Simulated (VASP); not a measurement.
# Al16AgO24 (a cell with a defect) in VASP: further runs

The runs below take Al16AgO24 (a cell with a defect) through single point, with PBE, HSE06.

Program: VASP 6.6.1. These are calculated values, not measurements. Logs are shortened: lines on timing, memory, paths and dates and some standing lists are left out, and cuts for length are marked.

## Step 1: The cell of the first run

The cell holds a defect, 41 atoms: a = 5.181 Å, b = 10.361 Å, c = 10.361 Å, α = 55.29°, β = 55.29°, γ = 55.29°.

## Step 2: Single point, PBE

Input file INCAR:

```
SYSTEM = Al16AgO24
  PREC = Accurate
  ENCUT = 520
  EDIFF = 1E-6
  ISMEAR = -1
  SIGMA = 0.01
  LREAL = Auto
  LASPH = .TRUE.
  NELM = 60
  ALGO = Normal
  ISIF = 2
  LWAVE = .FALSE.
  LCHARG = .FALSE.
  GGA = PE
  NELECT = 202.0
  NBANDS = 128
```

Input file KPOINTS:

```
Automatic mesh
0
Gamma
  2 2 2
  0.5 0.5 0.5
```

Input file POSCAR:

```
Al16AgO24
1.0
    2.4039417600      1.3879164200      4.3742070900
   -4.8078835200      2.7758328500      8.7484141900
    0.0000000000     -5.5516656900      8.7484141900
Al O Ag
16 24 1
Direct
    0.6577192100      0.3332101500      0.3469382100
    0.8558836300      0.4359401000      0.4319838400
    0.1549670000      0.0603750200      0.0547798500
    0.3309754100      0.1553091000      0.1681960900
    0.6454324100      0.3219640800      0.8211191500
    0.8559338200      0.4457491000      0.9092001000
    0.1482776600      0.0698782700      0.5763982800
    0.3464489100      0.1790204500      0.6752610000
    0.6455638900      0.8216138800      0.3249446300
    0.8552491400      0.9184389900      0.4322757200
    0.1366666200      0.5883351100      0.0678423000
    0.3540246000      0.6827518500      0.1727121200
    0.6477683000      0.8282747800      0.8189305600
    0.8544278900      0.9296975900      0.9197716900
    0.1496121500      0.5767724500      0.5716288700
    0.3546037800      0.6774165000      0.6751182400
    0.4398897700      0.0185978100      0.3805298800
    0.9496813400      0.1127235000      0.3104544200
    0.0337117700      0.3886463100      0.2182424900
    0.7644659500      0.1839600500      0.0098931000
    0.2470731800      0.2882316300      0.4775812900
    0.5655309900      0.5052851800      0.1011307200
    0.4577061200      0.0290753000      0.8626065100
    0.9454470900      0.1268291700      0.7692610800
    0.0526105700      0.3785076300      0.7229825400
    0.7481374300      0.2293868900      0.5358789900
    0.2251146900      0.2729382600      0.9737666000
    0.5508449700      0.4748561200      0.6283496800
    0.4432726600      0.5366582600      0.3742968200
    0.9507938100      0.6276286900      0.2754520800
    0.0450989100      0.8766290500      0.2226901900
    0.7470695500      0.7311402200      0.0220954000
    0.2554813600      0.7744308700      0.4714951600
    0.5359402400      0.9618410000      0.1263727400
    0.4434120200      0.5232244800      0.8788844100
    0.9470054500      0.6336276400      0.7699122600
    0.0600324900      0.8740903200      0.7195425900
    0.7534821200      0.7194287600      0.5286120000
    0.2409823000      0.7901358400      0.9667776400
    0.5530803700      0.9745238400      0.6227005800
    1.5629219900      0.2626626900      0.2069419100
```

Potentials or basis: VASP PAW PBE potentials, release 64 (Al, O, Ag).

Command:

```
> cat potpaw_PBE.64/Al/POTCAR potpaw_PBE.64/O/POTCAR potpaw_PBE.64/Ag/POTCAR > POTCAR
> mpirun -np 1 vasp_std > vasp.out
```

OUTCAR:

```text
SYSTEM = Al16AgO24
   PREC = Accurate
   ENCUT = 520
   EDIFF = 1E-6
   ISMEAR = -1
   LREAL = Auto
   LASPH = .TRUE.
   NELM = 60
   ISIF = 2
   GGA = PE
   NELECT = 202.0

 ion  position               nearest neighbor table
   1  0.658  0.333  0.347-  26 1.81  19 1.83  29 1.85  21 1.93  18 2.01  22 2.27  41 2.30   2 2.51
                             8 2.69  12 2.86   4 2.86  15 3.30   2 3.32   7 3.34
   2  0.856  0.436  0.432-  28 1.83  30 1.83  21 1.85  26 2.03  29 2.05  19 2.10   1 2.51  15 2.81
                            11 2.90   7 2.91  41 3.10   9 3.12   5 3.14   1 3.32
   3  0.155  0.060  0.055-  23 1.77  31 1.82  20 1.84  34 2.00  27 2.04  18 2.49   4 2.60  41 2.69
                            14 2.78  10 3.00  12 3.04   6 3.06   8 3.07  13 3.30
   4  0.331  0.155  0.168-  18 1.79  34 1.84  27 1.88  20 1.96  17 2.03  19 2.18  41 2.33   3 2.60
                             9 2.73   5 2.83   1 2.86  41 3.30  14 3.34  10 3.34
   5  0.645  0.322  0.821-  28 1.83  20 1.85  24 1.87  27 1.98  35 2.01  25 2.03   6 2.78   8 2.80
                             4 2.83  16 2.84   2 3.14  14 3.20   6 3.21  41 3.48
   6  0.856  0.446  0.909-  36 1.78  27 1.87  22 1.88  25 1.93  35 1.96  20 2.52  41 2.59  15 2.70
                             5 2.78  11 2.88   3 3.06  13 3.13   5 3.21
   7  0.148  0.070  0.576-  37 1.84  26 1.87  17 1.87  24 1.92  40 1.96  21 2.12   8 2.69  14 2.75
                            10 2.83   2 2.91  41 3.17  16 3.21   8 3.27   1 3.34
   8  0.346  0.179  0.675-  23 1.83  25 1.89  21 1.91  26 1.91  24 1.98  40 2.00   7 2.69   1 2.69
                             5 2.80  13 2.81   3 3.07  15 3.26   7 3.27
   9  0.646  0.822  0.325-  33 1.85  30 1.85  34 1.91  17 1.95  31 1.97  38 2.00  10 2.70   4 2.73
[... 25 lines left out ...]
  27  0.225  0.273  0.974-   6 1.87   4 1.88   5 1.98   3 2.04
  28  0.551  0.475  0.628-   2 1.83   5 1.83  16 1.96  15 1.99
[... 10 lines left out ...]
  39  0.241  0.790  0.967-  14 1.83  13 1.88  11 1.98  12 2.03
  40  0.553  0.975  0.623-  10 1.85  13 1.86   7 1.96   8 2.00
  41  0.563  0.263  0.207-  22 2.10  20 2.10  18 2.14  19 2.23   1 2.30  17 2.32   4 2.33  21 2.40
                             6 2.59   3 2.69  11 2.82  10 2.98   2 3.10   7 3.17   4 3.30   5 3.48

  LATTYP: Found a base centered monoclinic cell.
 ALAT       =    14.1357249055
 B/A-ratio  =     0.6802457681
 C/A-ratio  =     0.3664920511
 COS(beta)  =    -0.1016821385

  Lattice vectors:

 A1 = (   7.2118252800,  -1.3879164300,  -4.3742071000)
 A2 = (   2.4039417600,   6.9395821100,  -4.3742071000)
 A3 = (   2.4039417600,   1.3879164200,   4.3742070900)

Analysis of symmetry for initial positions (statically):
=====================================================================
 Subroutine PRICEL returns:
 Original cell was already a primitive cell.

 Routine SETGRP: Setting up the symmetry group for a
 base centered monoclinic supercell.

 Subroutine GETGRP returns: Found  1 space group operations
 (whereof  1 operations were pure point group operations)
 out of a pool of  4 trial point group operations.
[... 185 lines left out ...]
   EMIN   =  10.00;   EMAX   =-10.00  energy-range for DOS
   EFERMI =   0.00;   METHOD = LEGACY
   ISMEAR =    -1;   SIGMA  =   0.01  broadening in eV -4-tet -1-fermi 0-gaus
   EFERMI_NEDOS =   21; number of points for ismear=-14 and -15
   IALGO  =     38    algorithm
   IMIX   =      4    mixing-type and parameters
     AMIX     =   0.40;   BMIX     =  1.00
     AMIX_MAG =   1.60;   BMIX_MAG =  1.00
  volume/ion in A,a.u.               =       8.54        57.65
  Fermi-wavevector in a.u.,A,eV,Ry     =   1.362676  2.575085 25.264474  1.856886
  Thomas-Fermi vector in A             =   2.489145
   LORBIT       =      0    0 simple, 1 ext, 2 COOP (PROOUT), +10 PAW based schemes
   GGA     = PE    functional components
   LHFCALC =     F    Hartree Fock is set to
   AEXX    =    0.0000 exact exchange contribution
   IVDW    =     0    specifies the selected vdW correction
   LEPSILON=     F    determine dielectric tensor
   LRPA    =     F    only Hartree local field effects (RPA)
 non-spin polarized calculation
  energy-cutoff  :      520.00
  volume of cell :      350.27
 maximum number of plane-waves:      9444
 NGX is ok and might be reduce to    40
   NGX = 19   NGY = 39   NGZ = 39

 number of electron     201.9999996 magnetization

 Free energy of the ion-electron system (eV)
  ---------------------------------------------------
  ext. energy  EPLUGINS =         0.00000000
  ---------------------------------------------------
  free energy    TOTEN  =      -302.42282438 eV

  energy without entropy =     -302.42282438  energy(sigma->0) =     -302.42282438

 E-fermi :   8.2428     XC(G=0): -11.7887

 val. band max:        7.9617749603   @ k =   0.2500   0.2500   0.2500
 cond. band min:      12.1084159205   @ k =   0.2500   0.2500   0.2500
 fundamental gap:      4.1466409601
 Fermi energy:         8.2428086244

 k-point     1 :       0.2500    0.2500    0.2500
  band No.  band energies     occupation
      1     -12.5948      2.00000
      2     -11.7057      2.00000
      3     -11.5847      2.00000
      4     -11.5383      2.00000
      5     -11.5054      2.00000
      6     -11.4167      2.00000
[... 453 lines left out ...]
    112      16.1751      0.00000
    113      16.2621      0.00000
 [bands above 113 left out]

------------------------ aborting loop because EDIFF is reached ----------------------------------------

  FORCE on cell =-STRESS in cart. coord.  units (eV):
  Direction    XX          YY          ZZ          XY          YZ          ZX
  --------------------------------------------------------------------------------------
  -------------------------------------------------------------------------------------
  Total       13.0420144     16.2652974     21.2710030     -1.4094271     -2.2257159     -3.7869252
  in kB       59.6564520     74.4003111     97.2972827     -6.4469659    -10.1808132    -17.3220572
  external PRESSURE =      77.1180153 kB  Pullay stress =       0.0000000 kB

 VOLUME and BASIS-vectors are now :
 -----------------------------------------------------------------------------
  energy-cutoff  :      520.00
  volume of cell :      350.27
      direct lattice vectors                 reciprocal lattice vectors
     2.403941760  1.387916420  4.374207090     0.207991728  0.120084080  0.076204287
    -4.807883520  2.775832850  8.748414190    -0.103995864  0.060042040  0.038102144
     0.000000000 -5.551665690  8.748414190    -0.000000000 -0.120084080  0.038102144

 POSITION                                       TOTAL-FORCE (eV/Angst)
 -----------------------------------------------------------------------------------
     -0.02092     -0.08829      8.82722        -0.007893     -0.008301     -0.000211
     -0.03845     -0.00024     11.33677        -0.004824     -0.003760      0.016612
      0.08226      0.07855      1.68528         0.003728      0.004723     -0.008444
      0.04894     -0.04329      4.27791        -0.019145     -0.012981     -0.007429
      0.00362     -2.76905     12.82342        -0.000569      0.007274     -0.010183
     -0.08549     -2.62229     15.59769        -0.003042     -0.003917      0.007604
[... 33 lines left out ...]
     -3.35582      0.01572     16.39247        -0.003498      0.007808     -0.009301
      0.09038      0.36152      6.57063         0.043047     -0.053645     -0.070733
 -----------------------------------------------------------------------------------
    total drift:                               -0.027253     -0.015058     -0.006057

  FREE ENERGIE OF THE ION-ELECTRON SYSTEM (eV)
  ---------------------------------------------------
  free  energy   TOTEN  =      -302.4228243849 eV

  energy  without entropy=     -302.4228243849  energy(sigma->0) =     -302.42282438
```

OSZICAR:

```text
N       E                     dE             d eps       ncg     rms          rms(c)
DAV:   1     0.114512730351E+04    0.11451E+04   -0.10709E+05  1032   0.151E+03
DAV:   2    -0.251833492075E+03   -0.13970E+04   -0.13614E+04  1216   0.332E+02
DAV:   3    -0.334558296308E+03   -0.82725E+02   -0.82325E+02  1240   0.858E+01
DAV:   4    -0.335469981248E+03   -0.91168E+00   -0.90946E+00  1232   0.980E+00
DAV:   5    -0.335483580535E+03   -0.13599E-01   -0.13589E-01  1216   0.114E+00    0.378E+01
DAV:   6    -0.302209243842E+03    0.33274E+02   -0.14101E+02  1160   0.357E+01    0.177E+01
DAV:   7    -0.302398698235E+03   -0.18945E+00   -0.62651E+00  1184   0.831E+00    0.112E+01
DAV:   8    -0.302409197119E+03   -0.10499E-01   -0.67814E-01  1208   0.415E+00    0.355E+00
DAV:   9    -0.302420911693E+03   -0.11715E-01   -0.19348E-01  1200   0.171E+00    0.735E-01
DAV:  10    -0.302421608388E+03   -0.69670E-03   -0.24658E-02  1184   0.622E-01    0.486E-01
DAV:  11    -0.302422435292E+03   -0.82690E-03   -0.43764E-03  1184   0.272E-01    0.250E-01
DAV:  12    -0.302422670265E+03   -0.23497E-03   -0.23853E-03  1280   0.229E-01    0.109E-01
DAV:  13    -0.302422820844E+03   -0.15058E-03   -0.46178E-04  1112   0.918E-02    0.221E-02
DAV:  14    -0.302422823883E+03   -0.30389E-05   -0.81267E-05  1224   0.367E-02    0.946E-03
DAV:  15    -0.302422824345E+03   -0.46202E-06   -0.15608E-05  1216   0.136E-02    0.498E-03
DAV:  16    -0.302422824385E+03   -0.40038E-07   -0.29533E-06   840   0.765E-03
   1 F= -.30242282E+03 E0= -.30242282E+03  d E =-.184083E-12
```

stdout:

```text
POSCAR found type information on POSCAR AlO Ag
 POSCAR found :  3 types and      41 ions
 scaLAPACK will be used
 LDA part: xc-table for (Slater+PW92), standard interpolation
 POSCAR, INCAR and KPOINTS ok, starting setup
 FFT: planning ... GRIDC
 FFT: planning ... GRID_SOFT
 FFT: planning ... GRID
 WAVECAR not read
 entering main loop
 the old and the new charge density differ
 old charge density:   203.00000 new  202.00000
    0.378E+01
```

It took 8.4 min on 1 thread of Intel Xeon Platinum 8259CL at 2.50GHz (Skylake/Cascade Lake), shared host; peak memory 0.6 GiB.

Results:

```
Free energy   : -302.4228 eV
Largest force : 0.099 eV/Å
```

Forces on the atoms (eV/Å):
```
Al  -0.008 -0.008  0.000
Al  -0.005 -0.004  0.017
Al   0.004  0.005 -0.008
Al  -0.019 -0.013 -0.007
Al  -0.001  0.007 -0.010
Al  -0.003 -0.004  0.008
Al  -0.004 -0.003 -0.011
Al  -0.005 -0.002  0.019
Al   0.005  0.010 -0.015
Al  -0.002  0.002  0.012
Al   0.006  0.000 -0.012
Al   0.000 -0.006  0.014
Al   0.012  0.003 -0.010
Al  -0.011  0.000  0.003
Al   0.007 -0.003 -0.011
Al  -0.004 -0.005  0.011
O   -0.013  0.014  0.020
O    0.000 -0.014 -0.004
O    0.018  0.006 -0.001
O   -0.023  0.046  0.060
O   -0.013  0.006  0.015
O   -0.012  0.016 -0.011
O    0.000  0.002  0.005
O    0.009 -0.009 -0.012
O    0.008  0.000 -0.023
O    0.013  0.003  0.012
O    0.005 -0.001  0.001
O   -0.003  0.004 -0.009
O   -0.010  0.002  0.008
O   -0.003 -0.001  0.005
O   -0.004 -0.010 -0.006
O   -0.006  0.008 -0.002
O   -0.003  0.003  0.001
O    0.013 -0.001 -0.009
O    0.010 -0.012  0.016
O   -0.004  0.000  0.006
O    0.008  0.001 -0.008
O   -0.010  0.000  0.003
O    0.008  0.003  0.016
O   -0.003  0.008 -0.009
Ag   0.043 -0.054 -0.071
```

Levels at points of the mesh, in eV from the Fermi level:
```
           k point  band 98  band 99  band 100  band 101  band 102  band 103  band 104  band 105
(0.25, 0.25, 0.25)    -1.89    -1.84     -0.63     -0.28      3.87      5.57      5.81      6.41
```

Caveat: the k points lie up to 0.61 Å⁻¹ apart; the cell carries a net charge on a neutralising background, which shifts energy and pressure; the cell is charged against a uniform background, so pressure and absolute levels hang on convention.

## Step 3: Single point, PBE

Input file INCAR:

```
SYSTEM = Al16AgO24
ALGO = Normal ; EDIFF = 1E-7
ENCUT = 520 ; GGA = PE
ISIF = 2 ; ISMEAR = -1
LASPH = .True. ; LCHARG = .False.
LREAL = Auto ; LWAVE = .False.
NBANDS = 128 ; NELECT = 202.0
NELM = 100 ; PREC = Accurate
SIGMA = 0.01
```

KPOINTS is that of step 2.

Input file POSCAR:

```
Al16AgO24
1.0
    2.4039417600      1.3879164200      4.3742070900
   -4.8078835200      2.7758328500      8.7484141900
    0.0000000000     -5.5516656900      8.7484141900
Al O Ag
16 24 1
Direct
    0.6352888400      0.3202098000      0.3370282200
    0.8526234300      0.4251332600      0.4313300000
    0.1435196900      0.0737104900      0.0706139500
    0.3542769300      0.1614852800      0.1945233300
    0.6534355900      0.3073043700      0.8090380300
    0.8291406300      0.4207265400      0.9043337300
    0.1461279900      0.0714149400      0.5769693400
    0.3526666100      0.1723012100      0.6784180000
    0.6481740900      0.8240312000      0.3254270600
    0.8530224600      0.9275250800      0.4261105100
    0.1564301600      0.5998773100      0.0815134200
    0.3543983500      0.6845412000      0.1846420700
    0.6468198300      0.8289116500      0.8184813700
    0.8445997800      0.9278967900      0.9276562900
    0.1440185200      0.5772913500      0.5704095100
    0.3537516200      0.6847964300      0.6670498000
    0.4454204400      0.0222336400      0.3823903400
    0.9416384600      0.1312092700      0.2719724400
    0.0636050000      0.3531013700      0.2543574000
    0.7233818100      0.2262110800      0.0216987000
    0.2454758300      0.2745960300      0.4798469700
    0.5327154500      0.4706330300      0.1368866100
    0.4437352400      0.0218584600      0.8755083900
    0.9560235500      0.1151338000      0.7777572800
    0.0342686700      0.3787972900      0.7107451900
    0.7392022200      0.2191465900      0.5390089100
    0.2625941700      0.2624902600      0.9328964900
    0.5436809800      0.4751017800      0.6252315800
    0.4492491700      0.5278786900      0.3762843800
    0.9421546200      0.6267109800      0.2851712800
    0.0492672500      0.8808314400      0.2234988300
    0.7454288900      0.7301835500      0.0368736100
    0.2520236400      0.7810045200      0.4680778900
    0.5510073300      0.9754037600      0.1272275700
    0.4483534400      0.5632019600      0.8611679800
    0.9384632900      0.6329675200      0.7673265400
    0.0513909400      0.8752429300      0.7231776900
    0.7541181700      0.7238924100      0.5230526100
    0.2465520900      0.7886370800      0.9779591200
    0.5583637400      0.9720103200      0.6227803100
    1.0619489700      0.4594839800      0.0115571900
```

Potentials or basis: VASP PAW PBE potentials, release 64 (Al, O, Ag).

Command:

```
> cat potpaw_PBE.64/Al/POTCAR potpaw_PBE.64/O/POTCAR potpaw_PBE.64/Ag/POTCAR > POTCAR
> mpirun -np 1 vasp_std > vasp.out
```

Wall time 9.8 min (1 thread of Oxide Virtual Turin-like, shared host); peak memory 0.58 GiB.

The run converged. Its results:

```yaml
Free_energy: -302.4227 eV
Largest_force: 0.106 eV/Å
```

Forces in eV/Å, atoms in the order of the input:
```
Al   0.001  0.006 -0.018
Al  -0.009 -0.002  0.017
Al   0.012 -0.010 -0.008
Al  -0.003  0.004  0.004
Al  -0.001 -0.004 -0.006
Al  -0.017 -0.004 -0.006
Al   0.007  0.012 -0.012
Al   0.000 -0.010  0.008
Al  -0.002  0.007 -0.013
Al  -0.005 -0.004  0.014
Al  -0.005 -0.004 -0.004
Al  -0.004  0.000  0.019
Al  -0.008  0.004 -0.009
Al  -0.012  0.000  0.022
Al   0.011  0.001 -0.012
Al  -0.001  0.000  0.008
O   -0.006 -0.003  0.007
O   -0.007  0.016  0.020
O    0.010 -0.014 -0.009
O   -0.001  0.010  0.003
O    0.003 -0.001 -0.004
O    0.009  0.000 -0.006
O   -0.001  0.010 -0.008
O    0.002  0.001  0.009
O    0.003  0.014 -0.011
O    0.008  0.012  0.018
O    0.029 -0.040  0.056
O   -0.014 -0.001  0.001
O    0.000  0.003  0.004
O   -0.007 -0.011  0.001
O    0.002 -0.005 -0.009
O    0.002 -0.014  0.016
O   -0.006 -0.010  0.004
O    0.005  0.007 -0.023
O   -0.011 -0.002 -0.008
O    0.018 -0.029  0.024
O    0.010 -0.012 -0.010
O    0.000 -0.007 -0.001
O    0.011  0.006  0.008
O    0.006  0.006 -0.010
Ag  -0.028  0.072 -0.073
```

Levels at points of the mesh, in eV from the Fermi level:
```
           k point  band 97  band 98  band 99  band 100  band 101  band 102  band 103  band 104  band 105  band 106
(0.25, 0.25, 0.25)    -1.98    -1.90    -1.84     -0.64     -0.29      3.86      5.57      5.80      6.41      6.45
```

Caveat: the k points lie up to 0.61 Å⁻¹ apart; the cell carries a net charge on a neutralising background, which shifts energy and pressure; the cell is charged against a uniform background, so pressure and absolute levels hang on convention.

[end of part 1 of 2]
